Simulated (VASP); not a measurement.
# LaB6: electronic free energy of the static lattice less the lowest against volume, fitted and tested on a withheld row

System: LaB6, 1 La and 6 B in the cell, space group Pm-3m. From the study “LaB6 with PBEsol: from relaxation to properties”.

Method: PBEsol; plane waves and PAW (La, B) (VASP 6.6.1). Settings shared by all rows: PAW datasets (La, B), PAW release PBE 64, 7×7×7 k-mesh, ENCUT 420 eV, ISMEAR 0, SIGMA 0.05 eV. Spin-orbit coupling is left out, and with elements this heavy it would split and shift bands near the Fermi level. With an odd electron count and no spin the cell is a metal by construction. Modes at Γ alone can't show that the crystal is stable at other wave vectors. No search among competing phases was made, and a listed structure need not be the one stable at ambient conditions. All values are for a static lattice at zero temperature.

Each row is one run; the cell is scaled evenly and the fractional positions agree within 0.0002.

Results; the value marked ? is withheld:

```
volume (Å³/atom)  electronic free energy of the static lattice less the lowest (meV/atom)
          9.4696                                                                    23.07
          9.6711                                                                     9.99
          9.8725                                                                     2.47
          10.074                                                                     0.00
          10.275                                                                        ?
          10.477                                                                     8.49
          10.678                                                                    18.67
```

**Question.** Fit the rows given and predict the electronic free energy of the static lattice less the lowest at volume = 10.275 Å³/atom.

**Law.** Energy against volume follows the Birch–Murnaghan form, which is a polynomial in the Eulerian strain: third order, a cubic in t = (V/10.074)^(−2/3) − 1. In symbols, E = c0 + c1 t + c2 t² + c3 t³, with electronic free energy of the static lattice less the lowest in meV/atom.

**Fit.** Least squares on 6 rows gives c0 = -0.004028, c1 = 7.1116, c2 = 12960.2 and c3 = -2798.02.

```
volume (Å³/atom)          t  computed     fit  computed − fit
          9.4696    0.04211     23.07  23.068           0.002
          9.6711   0.027584      9.99   9.995          -0.005
          9.8725   0.013561      2.47   2.469           0.001
          10.074          0      0.00  -0.004           0.004
          10.477  -0.025811      8.49   8.495          -0.005
          10.678  -0.038075     18.67  18.668           0.002
```

The slope vanishes at t = -2.74e-4, so the minimum lies at V = 10.074 × (1 + t)^(−3/2) = 10.08 Å³/atom. There B = V d²E/dV² = (4/9)(1 + t)² (d²E/dt²) / V = 183 GPa.

**Prediction.** At volume = 10.275 Å³/atom, t = -0.013084, so the law predicts 2.128 meV/atom. The computed value is 2.15 meV/atom, 0.022 above the prediction. The row lies between fitted rows, so this is an interpolation. The miss is 6.6 times the rms residual of the fit, 0.003.

Wall times in the study that this comes from, which may hold more runs than are used here (VASP, SCF, PBEsol, LaB6, 7 atoms, k-mesh 7×7×7, cutoff 420 eV): 6 runs, 11 to 14 s each, on 4 MPI ranks of Intel Xeon Platinum 8259CL at 2.50GHz (Skylake/Cascade Lake), shared host.

[Lines on the potential files, build, host, timing and source positions are cut from VASP's logs without a mark.]

[Logs are printed without paths, hosts, clocks, repeated set-up lines and the standing remarks that a program may print on its own settings, such as how far it seeks lower states.]

[Hosts, paths, dates, database ids (printed as entryN), source tags and the programs' standing remarks are cut or masked in the printed files.]

[A measured line is paired with the nearest computed mode of its activity, which favours agreement.]

[In band tables of VASP the shares of atoms and orbitals are scaled to a sum of 1 inside the atoms' spheres.]
